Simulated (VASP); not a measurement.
# TaOs3 (Pm-3m) in VASP: single point with r2SCAN

Aim: the single point of TaOs3 with r2SCAN.

Everything below comes from runs of VASP 6.6.1. Logs are shortened: lines on timing, memory, paths and dates and some standing lists are left out, and cuts for length are marked.

## (1) The cell of the first run

Symmetry: Pm-3m, No. 221, cubic system. The conventional cell has a = 3.915 Å, b = 3.915 Å, c = 3.915 Å, α = 90.00°, β = 90.00°, γ = 90.00°. Within 3.6 Å of Ta (site symmetry m-3m) lie 12 Os at 2.77 Å. Os (site symmetry 4/mmm) has 4 Ta at 2.77 Å and 8 Os at 2.77 Å within 3.6 Å.

## (2) Single point, r2SCAN

File POSCAR:

```
TaOs3
1.0
    3.9149724800      0.0000000000      0.0000000000
    0.0000000000      3.9149724800      0.0000000000
    0.0000000000      0.0000000000      3.9149724800
Ta Os
1 3
Direct
    0.0000000000      0.0000000000      0.0000000000
    0.0000000000      0.5000000000      0.5000000000
    0.5000000000      0.0000000000      0.5000000000
    0.5000000000      0.5000000000      0.0000000000
```

File INCAR.step1:

```
ALGO = Normal
EDIFF = 1E-5
ENCUT = 660
GGA = PE
GGA_COMPAT = F
ISMEAR = 1
LASPH = T
LCHARG = F
LREAL = F
LWAVE = T
NBANDS = 26
NELM = 120
PREC = Accurate
SIGMA = 0.05
```

File INCAR.step2:

```
ALGO = Normal
EDIFF = 1E-6
ENCUT = 660
GGA_COMPAT = F
ISIF = 2
ISMEAR = 1
ISTART = 1
LASPH = T
LCHARG = F
LMIXTAU = T
LREAL = F
LWAVE = F
METAGGA = R2SCAN
NBANDS = 26
NELM = 120
PREC = Accurate
SIGMA = 0.05
```

File KPOINTS:

```
k-points
0
Gamma
  7 7 7
```

Potentials or basis: VASP PAW PBE potentials, release 64 (Ta_pv, Os).

Run with:

```sh
$ cat potpaw_PBE.64/Ta_pv/POTCAR potpaw_PBE.64/Os/POTCAR > POTCAR
$ cp INCAR.step1 INCAR
$ mpirun -np 1 vasp_std > vasp.out
$ cp INCAR.step2 INCAR
$ mpirun -np 1 vasp_std > vasp.out
```

OUTCAR:

```text
EDIFF = 1E-6
   ENCUT = 660
   ISIF = 2
   ISMEAR = 1
   ISTART = 1
   LASPH = T
   LREAL = F
   METAGGA = R2SCAN
   NELM = 120
   PREC = Accurate

 ion  position               nearest neighbor table
   1  0.000  0.000  0.000-   2 2.77   3 2.77   4 2.77   2 2.77   3 2.77   2 2.77   4 2.77   2 2.77
                             3 2.77   4 2.77   3 2.77   4 2.77
   2  0.000  0.500  0.500-   1 2.77   3 2.77   4 2.77   1 2.77   4 2.77   1 2.77   3 2.77   1 2.77
                             3 2.77   4 2.77   4 2.77   3 2.77
   3  0.500  0.000  0.500-   1 2.77   2 2.77   4 2.77   1 2.77   4 2.77   2 2.77   4 2.77   4 2.77
                             1 2.77   2 2.77   1 2.77   2 2.77
   4  0.500  0.500  0.000-   1 2.77   2 2.77   3 2.77   2 2.77   3 2.77   1 2.77   3 2.77   3 2.77
                             1 2.77   2 2.77   2 2.77   1 2.77

  LATTYP: Found a simple cubic cell.
 ALAT       =     3.9149724800

  Lattice vectors:

 A1 = (   3.9149724800,   0.0000000000,   0.0000000000)
 A2 = (   0.0000000000,   3.9149724800,   0.0000000000)
 A3 = (   0.0000000000,   0.0000000000,   3.9149724800)

Analysis of symmetry for initial positions (statically):
=====================================================================
 Subroutine PRICEL returns:
 Original cell was already a primitive cell.

 Routine SETGRP: Setting up the symmetry group for a
 simple cubic supercell.

 Subroutine GETGRP returns: Found 48 space group operations
 (whereof 48 operations were pure point group operations)
 out of a pool of 48 trial point group operations.

The static configuration has the point symmetry O_h .

Analysis of symmetry for dynamics (positions and initial velocities):
=====================================================================
 Subroutine PRICEL returns:
 Original cell was already a primitive cell.

 Routine SETGRP: Setting up the symmetry group for a
 simple cubic supercell.

 Subroutine GETGRP returns: Found 48 space group operations
 (whereof 48 operations were pure point group operations)
 out of a pool of 48 trial point group operations.

The dynamic configuration has the point symmetry O_h .

 Subroutine INISYM returns: Found 48 space group operations
 (whereof 48 operations are pure point group operations),
 and found     1 'primitive' translations

----------------------------------------------------------------------------------------

                                     Primitive cell

  volume of cell :      60.0048
[... 88 lines left out ...]
   EDIFF  = 0.1E-05   stopping-criterion for ELM
   LREAL  =      F    real-space projection
   EDIFFG = 0.1E-04   stopping-criterion for IOM
   NSW    =      0    number of steps for IOM
   IBRION =     -1    ionic relax: 0-MD 1-quasi-New 2-CG
   NFREE  =      0    steps in history (QN), initial steepest desc. (CG)
   ISIF   =      2    stress and relaxation
   ISYM   =      2    0-nonsym 1-usesym 2-fastsym
   POTIM  = 0.5000    time-step for ionic-motion
   TEBEG  =    0.0;   TEEND  =   0.0 temperature during run
   PSTRESS=    0.0 pullay stress
   NELECT =      35.0000    total number of electrons
   NUPDOWN=      -1.0000    fix difference up-down
   EMIN   =  10.00;   EMAX   =-10.00  energy-range for DOS
   EFERMI =   0.00;   METHOD = LEGACY
   ISMEAR =     1;   SIGMA  =   0.05  broadening in eV -4-tet -1-fermi 0-gaus
   EFERMI_NEDOS =   21; number of points for ismear=-14 and -15
   IALGO  =     38    algorithm
   IMIX   =      4    mixing-type and parameters
     AMIX     =   0.40;   BMIX     =  1.00
     AMIX_MAG =   1.60;   BMIX_MAG =  1.00
  volume/ion in A,a.u.               =      15.00       101.23
  Fermi-wavevector in a.u.,A,eV,Ry     =   1.367841  2.584844 25.456333  1.870988
  Thomas-Fermi vector in A             =   2.493857
   LORBIT       =      0    0 simple, 1 ext, 2 COOP (PROOUT), +10 PAW based schemes
   METAGGA = R2SCAN    functional components
   LHFCALC =     F    Hartree Fock is set to
   AEXX    =    0.0000 exact exchange contribution
   IVDW    =     0    specifies the selected vdW correction
   LEPSILON=     F    determine dielectric tensor
   LRPA    =     F    only Hartree local field effects (RPA)
 non-spin polarized calculation
 Methfessel and Paxton  Order N= 1 SIGMA  =   0.05
  energy-cutoff  :      660.00
  volume of cell :       60.00
 maximum number of plane-waves:      2325
 NGX is ok and might be reduce to    36
   NGX = 17   NGY = 17   NGZ = 17

 number of electron      35.0000000 magnetization

 Free energy of the ion-electron system (eV)
  ---------------------------------------------------
  ext. energy  EPLUGINS =         0.00000000
  ---------------------------------------------------
  free energy    TOTEN  =      -208.23977136 eV

  energy without entropy =     -208.24006476  energy(sigma->0) =     -208.23986916

 E-fermi :   7.7112     XC(G=0): -14.9076

 val. band max:        7.7020123421   @ k =   0.2857   0.1429   0.0000
 cond. band min:       7.8254927814   @ k =   0.4286   0.1429   0.0000
 fundamental gap:      0.1234804394
 Fermi energy:         7.7112409225

 k-point     1 :       0.0000    0.0000    0.0000
  band No.  band energies     occupation
      1     -27.6795      2.00000
      2     -27.6795      2.00000
      3     -27.6795      2.00000
      4      -2.4748      2.00000
      5       0.9476      2.00000
      6       1.0418      2.00000
[... 569 lines left out ...]
     25      12.6619      0.00000
     26      12.9556      0.00000

------------------------ aborting loop because EDIFF is reached ----------------------------------------

  FORCE on cell =-STRESS in cart. coord.  units (eV):
  Direction    XX          YY          ZZ          XY          YZ          ZX
  --------------------------------------------------------------------------------------
  -------------------------------------------------------------------------------------
  Total       -0.5465682     -0.5465682     -0.5465682      0.0000000      0.0000000     -0.0000000
  in kB      -14.5938125    -14.5938125    -14.5938125      0.0000000      0.0000000     -0.0000000
  external PRESSURE =     -14.5938125 kB  Pullay stress =       0.0000000 kB

 VOLUME and BASIS-vectors are now :
 -----------------------------------------------------------------------------
  energy-cutoff  :      660.00
  volume of cell :       60.00
      direct lattice vectors                 reciprocal lattice vectors
     3.914972480  0.000000000  0.000000000     0.255429637  0.000000000  0.000000000
     0.000000000  3.914972480  0.000000000     0.000000000  0.255429637  0.000000000
     0.000000000  0.000000000  3.914972480     0.000000000  0.000000000  0.255429637

 POSITION                                       TOTAL-FORCE (eV/Angst)
 -----------------------------------------------------------------------------------
      0.00000      0.00000      0.00000         0.000000      0.000000      0.000000
      0.00000      1.95749      1.95749         0.000000      0.000000      0.000000
      1.95749      0.00000      1.95749         0.000000      0.000000      0.000000
      1.95749      1.95749      0.00000         0.000000      0.000000      0.000000
 -----------------------------------------------------------------------------------
    total drift:                                0.000000      0.000000      0.000000

  FREE ENERGIE OF THE ION-ELECTRON SYSTEM (eV)
  ---------------------------------------------------
  free  energy   TOTEN  =      -208.2397713631 eV

  energy  without entropy=     -208.2400647610  energy(sigma->0) =     -208.23986916
```

OUTCAR.step1:

```text
EDIFF = 1E-5
   ENCUT = 660
   GGA = PE
   ISMEAR = 1
[... 806 lines left out ...]
      0.00000      0.00000      0.00000         0.000000      0.000000      0.000000
      0.00000      1.95749      1.95749         0.000000      0.000000      0.000000
      1.95749      0.00000      1.95749         0.000000      0.000000      0.000000
      1.95749      1.95749      0.00000         0.000000      0.000000      0.000000
 -----------------------------------------------------------------------------------
    total drift:                                0.000000      0.000000      0.000000

  FREE ENERGIE OF THE ION-ELECTRON SYSTEM (eV)
  ---------------------------------------------------
  free  energy   TOTEN  =       -46.1298461326 eV

  energy  without entropy=      -46.1302058565  energy(sigma->0) =      -46.12996604
```

OSZICAR.step1:

```text
N       E                     dE             d eps       ncg     rms          rms(c)
DAV:   1     0.342492441071E+03    0.34249E+03   -0.19209E+04  1040   0.157E+03
DAV:   2    -0.244356331925E+02   -0.36693E+03   -0.34893E+03  1042   0.495E+02
DAV:   3    -0.477684567564E+02   -0.23333E+02   -0.21534E+02  1330   0.100E+02
DAV:   4    -0.486986864701E+02   -0.93023E+00   -0.91163E+00  1252   0.204E+01
DAV:   5    -0.487127519864E+02   -0.14066E-01   -0.14046E-01  1308   0.228E+00    0.297E+01
DAV:   6    -0.467480932242E+02    0.19647E+01   -0.27843E+00  1376   0.111E+01    0.132E+01
DAV:   7    -0.462144501420E+02    0.53364E+00   -0.15647E+00  1334   0.808E+00    0.390E+00
DAV:   8    -0.461348234789E+02    0.79627E-01   -0.30331E-01  1370   0.406E+00    0.416E-01
DAV:   9    -0.461300443690E+02    0.47791E-02   -0.15343E-02  1184   0.934E-01    0.244E-01
DAV:  10    -0.461298471862E+02    0.19718E-03   -0.60458E-04  1418   0.163E-01    0.882E-02
DAV:  11    -0.461298461326E+02    0.10536E-05   -0.38436E-05  1056   0.494E-02
   1 F= -.46129846E+02 E0= -.46129966E+02  d E =0.359724E-03
```

Run time: 2.1 min. Hardware: 1 thread of Intel Xeon 8481C, shared host; peak memory 0.23 GiB.

What came out:

| Item | Value |
| --- | --- |
| Free energy | -208.2398 eV |
| Pressure | -1.5 GPa |
| Band gap on the k mesh | zero (an odd number of electrons rules out a gap without spin polarisation) |

Levels at points of the mesh, in eV from the Fermi level:
```tsv
k point	band 15	band 16	band 17	band 18	band 19	band 20
(0.00, 0.00, 0.00)	0.92	2.77	2.99	2.99	2.99	3.39
```

Caveat: the PAW data sets were made with another functional, which shifts forces and pressure a little; spin-orbit coupling is left out, which moves the levels of the heavy elements.

The gap in the log of VASP goes by the Fermi energy; the results here count the filled bands.